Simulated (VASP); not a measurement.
# K3P3F17 (a cell with a defect) in VASP: electric field gradients with PBEsol

Aim: the electric field gradients of K3P3F17 (a cell with a defect) with PBEsol.

All numbers are computed with VASP 6.6.1; they aren't measurements. Logs are shortened: lines on timing, memory, paths and dates and some standing lists are left out, and cuts for length are marked.

### Step 1. The cell of the first run

The cell holds a defect, 23 atoms: a = 7.306 Å, b = 7.306 Å, c = 7.076 Å, α = 90.00°, β = 90.00°, γ = 120.00°.

### Step 2. Electric field gradients, PBEsol, collinear spin

File INCAR:

```
PREC = Accurate ; ENCUT = 520
EDIFF = 1E-8 ; ISMEAR = -1
SIGMA = 0.01 ; LREAL = Auto
LASPH = T ; NELM = 150
ALGO = Normal ; ISIF = 2
LWAVE = F ; LCHARG = F
ISPIN = 2 ; MAGMOM = 0 0 0 0 0.15 0 0 0 0 0.08 0 0 0.08 0 0.08 0 0 0 0 0 0.08 0 0
LORBIT = 11 ; NUPDOWN = 1.0
GGA = PS ; LEFG = T
NBANDS = 102
```

File KPOINTS:

```
Automatic mesh
0
Gamma
  1 1 1
```

File POSCAR:

```
K3P3F17
1.0
    7.3058856063      0.0000000000      0.0000000000
   -3.6529428032      6.3270825322      0.0000000000
    0.0000000000      0.0000000000      7.0760870693
K P F
3 3 17
Direct
   -0.0036881905      0.0058643068      0.4942467973
    0.3306446966      0.6685639796      0.1701706820
    0.6799047175      0.3208155181      0.8330405701
    0.0006339306     -0.0020813090     -0.0053562488
    0.3352283523      0.6668467490      0.6663424366
    0.6646250365      0.3349886884      0.3321928803
    0.1261723846      0.9184212189      0.1306576754
    0.7944188304      0.2583915927      0.4667380098
    0.0765177067      0.2044049105      0.1282731833
    0.4263104976      0.8737924252      0.8129131008
    0.7394591413      0.5408932462      0.4663010309
    0.2102316832      0.1268977091      0.8640235099
    0.5416331700      0.8021571863      0.5231235051
    0.8731635343      0.4659575696      0.2006207519
    0.2487578966      0.4575192645      0.5238047028
    0.5902365523      0.1286099386      0.1983629203
    0.9225159957      0.7908586167      0.8608115624
    0.2007321468      0.7481757883      0.5499602391
    0.5359305636      0.4115984135      0.1967712948
    0.8748459923      0.0774001070      0.8581625049
    0.1327383381      0.5290862710      0.8136042229
    0.4568334676      0.2036324884      0.4638135379
    0.7905916189      0.8692270640      0.1248270612
```

Potentials or basis: VASP PAW PBE potentials, release 64 (K_sv, P, F).

Launch:

```bash
cat potpaw_PBE.64/K_sv/POTCAR potpaw_PBE.64/P/POTCAR potpaw_PBE.64/F/POTCAR > POTCAR
mpirun -np 1 vasp_std > vasp.out
```

OUTCAR:

```text
PREC = Accurate
   ENCUT = 520
   EDIFF = 1E-8
   ISMEAR = -1
   LREAL = Auto
   LASPH = T
   NELM = 150
   ISIF = 2
   ISPIN = 2
   LORBIT = 11
   NUPDOWN = 1.0
   GGA = PS

 ion  position               nearest neighbor table
   1  0.996  0.006  0.494-  20 2.86
   2  0.331  0.669  0.170-  21 2.83  13 2.84  15 2.84  10 2.84
   3  0.680  0.321  0.833-  20 2.78   8 2.83  10 2.84  16 2.86
   4  0.001  0.998  0.995-   7 1.62   9 1.63  12 1.63  23 1.63  17 1.63  20 1.63
   5  0.335  0.667  0.666-  18 1.61  13 1.67  15 1.67  10 1.67  21 1.67
   6  0.665  0.335  0.332-  22 1.62  11 1.62  19 1.63  14 1.63  16 1.63   8 1.63
   7  0.126  0.918  0.131-   4 1.62
   8  0.794  0.258  0.467-   6 1.63   3 2.83
   9  0.077  0.204  0.128-   4 1.63
  10  0.426  0.874  0.813-   5 1.67   3 2.84   2 2.84
  11  0.739  0.541  0.466-   6 1.62
  12  0.210  0.127  0.864-   4 1.63
  13  0.542  0.802  0.523-   5 1.67   2 2.84
  14  0.873  0.466  0.201-   6 1.63
  15  0.249  0.458  0.524-   5 1.67   2 2.84
  16  0.590  0.129  0.198-   6 1.63   3 2.86
  17  0.923  0.791  0.861-   4 1.63
  18  0.201  0.748  0.550-   5 1.61
  19  0.536  0.412  0.197-   6 1.63
  20  0.875  0.077  0.858-   4 1.63   3 2.78   1 2.86
  21  0.133  0.529  0.814-   5 1.67   2 2.83
  22  0.457  0.204  0.464-   6 1.62
  23  0.791  0.869  0.125-   4 1.63

  LATTYP: Found a hexagonal cell.
 ALAT       =     7.3058856063
 C/A-ratio  =     0.9685461080

  Lattice vectors:

 A1 = (   7.3058856063,   0.0000000000,   0.0000000000)
 A2 = (  -3.6529428032,   6.3270825322,   0.0000000000)
 A3 = (   0.0000000000,   0.0000000000,   7.0760870693)

Analysis of symmetry for initial positions (statically):
=====================================================================
 Subroutine PRICEL returns:
 Original cell was already a primitive cell.

 Routine SETGRP: Setting up the symmetry group for a
 hexagonal supercell.

 Subroutine GETGRP returns: Found  1 space group operations
 (whereof  1 operations were pure point group operations)
 out of a pool of 24 trial point group operations.

The static configuration has the point symmetry C_1 .

Analysis of symmetry for dynamics (positions and initial velocities):
=====================================================================
 Subroutine PRICEL returns:
 Original cell was already a primitive cell.

 Routine SETGRP: Setting up the symmetry group for a
 hexagonal supercell.

 Subroutine GETGRP returns: Found  1 space group operations
 (whereof  1 operations were pure point group operations)
 out of a pool of 24 trial point group operations.

The dynamic configuration has the point symmetry C_1 .

Analysis of structural, dynamic, and magnetic symmetry:
=====================================================================
 Subroutine PRICEL returns:
 Original cell was already a primitive cell.

 Routine SETGRP: Setting up the symmetry group for a
 hexagonal supercell.

 Subroutine GETGRP returns: Found  1 space group operations
 (whereof  1 operations were pure point group operations)
 out of a pool of 24 trial point group operations.

The overall configuration has the point symmetry C_1 .

 Subroutine INISYM returns: Found  1 space group operations
 (whereof  1 operations are pure point group operations),
 and found     1 'primitive' translations

----------------------------------------------------------------------------------------

                                     Primitive cell

  volume of cell :     327.0917

  direct lattice vectors                    reciprocal lattice vectors
     7.305885606  0.000000000  0.000000000     0.136875945  0.079025364  0.000000000
    -3.652942803  6.327082532  0.000000000     0.000000000  0.158050728  0.000000000
     0.000000000  0.000000000  7.076087069     0.000000000  0.000000000  0.141321042

  length of vectors
     7.305885606  7.305885606  7.076087069     0.158050728  0.158050728  0.141321042

  position of ions in fractional coordinates (direct lattice)
     0.996311809  0.005864307  0.494246797
     0.330644697  0.668563980  0.170170682
     0.679904718  0.320815518  0.833040570
[... 111 lines left out ...]
   IALGO  =     38    algorithm
   IMIX   =      4    mixing-type and parameters
     AMIX     =   0.40;   BMIX     =  1.00
     AMIX_MAG =   1.60;   BMIX_MAG =  1.00
  volume/ion in A,a.u.               =      14.22        95.97
  Fermi-wavevector in a.u.,A,eV,Ry     =   1.292588  2.442638 22.732409  1.670785
  Thomas-Fermi vector in A             =   2.424287
   LORBIT       =     11    0 simple, 1 ext, 2 COOP (PROOUT), +10 PAW based schemes
   GGA     = PS    functional components
   LHFCALC =     F    Hartree Fock is set to
   AEXX    =    0.0000 exact exchange contribution
   IVDW    =     0    specifies the selected vdW correction
   LEPSILON=     F    determine dielectric tensor
   LRPA    =     F    only Hartree local field effects (RPA)
 spin polarized calculation
  energy-cutoff  :      520.00
  volume of cell :      327.09
 maximum number of plane-waves:      8805
 NGX is ok and might be reduce to    54
   NGX = 27   NGY = 27   NGZ = 27

 number of electron     160.9999999 magnetization       1.0000068

 Free energy of the ion-electron system (eV)
  ---------------------------------------------------
  ext. energy  EPLUGINS =         0.00000000
  ---------------------------------------------------
  free energy    TOTEN  =      -116.41631279 eV

  energy without entropy =     -116.41631279  energy(sigma->0) =     -116.41631279

 E-fermi :  -2.2579     XC(G=0):  -8.8598

 val. band max:        1.1907719260   @ k =   0.0000   0.0000   0.0000
 cond. band min:       2.8234715030   @ k =   0.0000   0.0000   0.0000
 fundamental gap:      1.6326995770
 Fermi energy:         1.5422445207

 spin component 1

 k-point     1 :       0.0000    0.0000    0.0000
  band No.  band energies     occupation
      1     -28.0836      1.00000
      2     -28.0168      1.00000
      3     -28.0016      1.00000
      4     -26.1499      1.00000
      5     -26.0996      1.00000
      6     -25.3546      1.00000
[... 84 lines left out ...]
     91       8.9839      0.00000
     92       9.0548      0.00000
 Fermi energy:        -2.2579480681

 spin component 2

 k-point     1 :       0.0000    0.0000    0.0000
  band No.  band energies     occupation
      1     -28.0812      1.00000
      2     -28.0152      1.00000
      3     -28.0008      1.00000
      4     -26.1487      1.00000
      5     -26.0987      1.00000
      6     -25.2598      1.00000
[... 84 lines left out ...]
     91       8.9999      0.00000
     92       9.0713      0.00000
 [bands above 92 left out]

------------------------ aborting loop because EDIFF is reached ----------------------------------------

  FORCE on cell =-STRESS in cart. coord.  units (eV):
  Direction    XX          YY          ZZ          XY          YZ          ZX
  --------------------------------------------------------------------------------------
  -------------------------------------------------------------------------------------
  Total        0.7480745      0.6105935      1.1875651     -0.3295059      0.0093733     -0.2972698
  in kB        3.6642566      2.9908404      5.8169920     -1.6140027      0.0459126     -1.4561020
  external PRESSURE =       4.1573630 kB  Pullay stress =       0.0000000 kB

 VOLUME and BASIS-vectors are now :
 -----------------------------------------------------------------------------
  energy-cutoff  :      520.00
  volume of cell :      327.09
      direct lattice vectors                 reciprocal lattice vectors
     7.305885606  0.000000000  0.000000000     0.136875945  0.079025364  0.000000000
    -3.652942803  6.327082532  0.000000000     0.000000000  0.158050728  0.000000000
     0.000000000  0.000000000  7.076087069     0.000000000  0.000000000  0.141321042

 POSITION                                       TOTAL-FORCE (eV/Angst)
 -----------------------------------------------------------------------------------
      7.25752      0.03710      3.49733         0.003927     -0.001677      0.001212
     -0.02657      4.23006      1.20414         0.001833     -0.002342      0.001159
      3.79539      2.02983      5.89467         0.000807      0.003441     -0.001787
     -3.64071      6.31391      7.03819         0.000978      0.000696      0.000987
      0.01319      4.21919      4.71510         0.115833     -0.046972      0.083685
      3.63198      2.11950      2.35063         0.006688     -0.003028      0.001706
[... 15 lines left out ...]
      2.59372      1.28840      3.28198        -0.107693     -0.082079      0.092864
      2.60074      5.49967      0.88329        -0.105295     -0.080474      0.087574
 -----------------------------------------------------------------------------------
    total drift:                                0.004989     -0.011358      0.001283

  FREE ENERGIE OF THE ION-ELECTRON SYSTEM (eV)
  ---------------------------------------------------
  free  energy   TOTEN  =      -116.4163127942 eV

  energy  without entropy=     -116.4163127942  energy(sigma->0) =     -116.41631279

 Electric field gradients (V/A^2)
---------------------------------------------------------------------
 ion       V_xx      V_yy      V_zz      V_xy      V_xz      V_yz
---------------------------------------------------------------------
   1       0.935     0.199    -1.134    -0.948     0.502     0.326
   2       2.304     0.260    -2.564    -1.279    -7.336     3.029
   3       4.074    -0.376    -3.698    -3.835     0.932    -0.082
   4       0.374    -0.092    -0.282    -0.362     0.324    -0.137
   5     -23.325    18.902     4.422    20.337   -33.078    13.500
   6       0.435    -0.004    -0.431    -0.404     0.569    -0.086
[... 15 lines left out ...]
  22      21.367   -26.685     5.318    98.095  -101.802   -82.502
  23      27.235   -29.733     2.498    98.726  -103.047   -78.571
---------------------------------------------------------------------

 Electric field gradients after diagonalization (V/A^2)
 (convention: |V_zz| > |V_xx| > |V_yy|)
----------------------------------------------------------------------
 ion       V_xx      V_yy      V_zz     asymmetry (V_yy - V_xx)/ V_zz
----------------------------------------------------------------------
   1      -1.455    -0.149     1.604       0.814
   2      -8.225    -0.346     8.570       0.919
   3      -3.888    -2.466     6.354       0.224
   4      -0.416    -0.281     0.697       0.193
   5      27.127    26.418   -53.545       0.013
   6      -0.730    -0.166     0.896       0.630
[... 15 lines left out ...]
  22    -103.830   -87.031   190.861       0.088
  23    -104.030   -86.687   190.717       0.091
----------------------------------------------------------------------

           NMR quadrupolar parameters

 Cq : quadrupolar parameter    Cq=e*Q*V_zz/h
 eta: asymmetry parameters     (V_yy - V_xx)/ V_zz
 Q  : nuclear electric quadrupole moment in mb (millibarn)
----------------------------------------------------------------------
 ion       Cq(MHz)       eta       Q (mb)
----------------------------------------------------------------------
   1       0.004       0.814       1.000
   2       0.021       0.919       1.000
   3       0.015       0.224       1.000
   4       0.002       0.193       1.000
   5      -0.129       0.013       1.000
   6       0.002       0.630       1.000
[... 15 lines left out ...]
  22       0.462       0.088       1.000
  23       0.461       0.091       1.000
----------------------------------------------------------------------

 total charge

# of ion       s       p       d       tot
------------------------------------------
    1        1.947   5.575   0.013   7.534
    2        1.948   5.574   0.013   7.535
    3        1.948   5.574   0.013   7.534
    4        0.829   1.307   0.000   2.137
    5        0.932   1.216   0.000   2.147
    6        0.829   1.308   0.000   2.137
[... 15 lines left out ...]
   22        1.744   4.401   0.000   6.145
   23        1.744   4.401   0.000   6.145
--------------------------------------------------
tot         38.090  95.235   0.038 133.363

 magnetization (x)

# of ion       s       p       d       tot
------------------------------------------
    1        0.001  -0.000   0.000   0.001
    2        0.001  -0.000   0.000   0.001
    3        0.002  -0.000   0.000   0.002
    4        0.001   0.000   0.000   0.001
    5        0.144   0.137   0.000   0.280
    6        0.001   0.000   0.000   0.001
[... 15 lines left out ...]
   22        0.000  -0.000   0.000   0.000
   23        0.000   0.000   0.000   0.000
--------------------------------------------------
tot          0.175   0.415   0.001   0.590
```

It took 3 min on 1 thread of Intel Xeon Platinum 8124M at 3.00GHz (Skylake/Cascade Lake), shared host; peak memory 0.52 GiB.

What came out:

| Property | Result |
| --- | --- |
| Free energy | -116.4163 eV |
| Pressure | 0.4 GPa |
| Largest force | 0.164 eV/Å |
| Net moment | 1.00 μB per cell |
| Site moments | K +0.00; P +0.00, +0.28 (each value once); F +0.00, +0.08, +0.07 (each value once) μB |
| Largest electric field gradient by atom | K +1.6, +8.6, +6.4; P +0.7, -53.5, +0.9; F +191.1, +190.2, +191.0, +170.0, +190.6, +191.5, +170.2, +190.3, +170.5, +190.0, +191.3, +189.9, +169.6, +190.9, +190.7 (each value once) V/Å² |
| Valence electrons inside the program's atomic spheres | K 7.53, 7.54 (each value once); P 2.14, 2.15 (each value once); F 6.15, 6.14, 6.11 (each value once) |

Forces in eV/Å, atoms in the order of the input:
```
K    0.004 -0.002  0.001
K    0.002 -0.002  0.001
K    0.001  0.003 -0.002
P    0.001  0.001  0.001
P    0.116 -0.047  0.084
P    0.007 -0.003  0.002
F    0.119 -0.054  0.093
F    0.118 -0.045  0.091
F   -0.022  0.129  0.090
F   -0.008  0.103  0.076
F   -0.020  0.130  0.093
F    0.105  0.084 -0.088
F    0.080  0.072 -0.080
F    0.100  0.083 -0.093
F    0.008 -0.104 -0.085
F    0.023 -0.126 -0.094
F    0.014 -0.134 -0.092
F   -0.119  0.045 -0.072
F   -0.123  0.050 -0.095
F   -0.116  0.048 -0.089
F   -0.076 -0.067  0.075
F   -0.108 -0.082  0.093
F   -0.105 -0.080  0.088
```

Stress tensor (GPa, compression positive):
```
 0.37 -0.16 -0.15
-0.16  0.30  0.00
-0.15  0.00  0.58
```

Electric field gradients, principal values (V/Å²):
```tsv
atom	least	middle	greatest (by size)
1 K	-0.149	-1.455	1.604
2 K	-0.346	-8.225	8.570
3 K	-2.466	-3.888	6.354
4 P	-0.281	-0.416	0.697
5 P	26.418	27.127	-53.545
6 P	-0.166	-0.730	0.896
7 F	-86.959	-104.096	191.055
8 F	-86.010	-104.183	190.193
9 F	-87.659	-103.343	191.003
10 F	-71.561	-98.431	169.992
11 F	-87.130	-103.474	190.604
12 F	-88.762	-102.730	191.492
13 F	-70.009	-100.200	170.209
14 F	-86.879	-103.470	190.349
15 F	-72.251	-98.252	170.503
16 F	-86.879	-103.440	190.320
17 F	-88.955	-101.335	190.289
18 F	-88.378	-101.623	190.000
19 F	-87.261	-104.064	191.325
20 F	-85.587	-104.284	189.871
21 F	-69.581	-100.000	169.580
22 F	-87.031	-103.830	190.861
23 F	-86.687	-104.030	190.717
```

Caveat: the k points lie up to 0.99 Å⁻¹ apart; without QUAD_EFG the Cq values of the log hold for a quadrupole moment of 1 mb, not for the nuclei; the PAW data sets were made with another functional, which shifts forces and pressure a little; the total moment is fixed, so each spin has its own Fermi level.
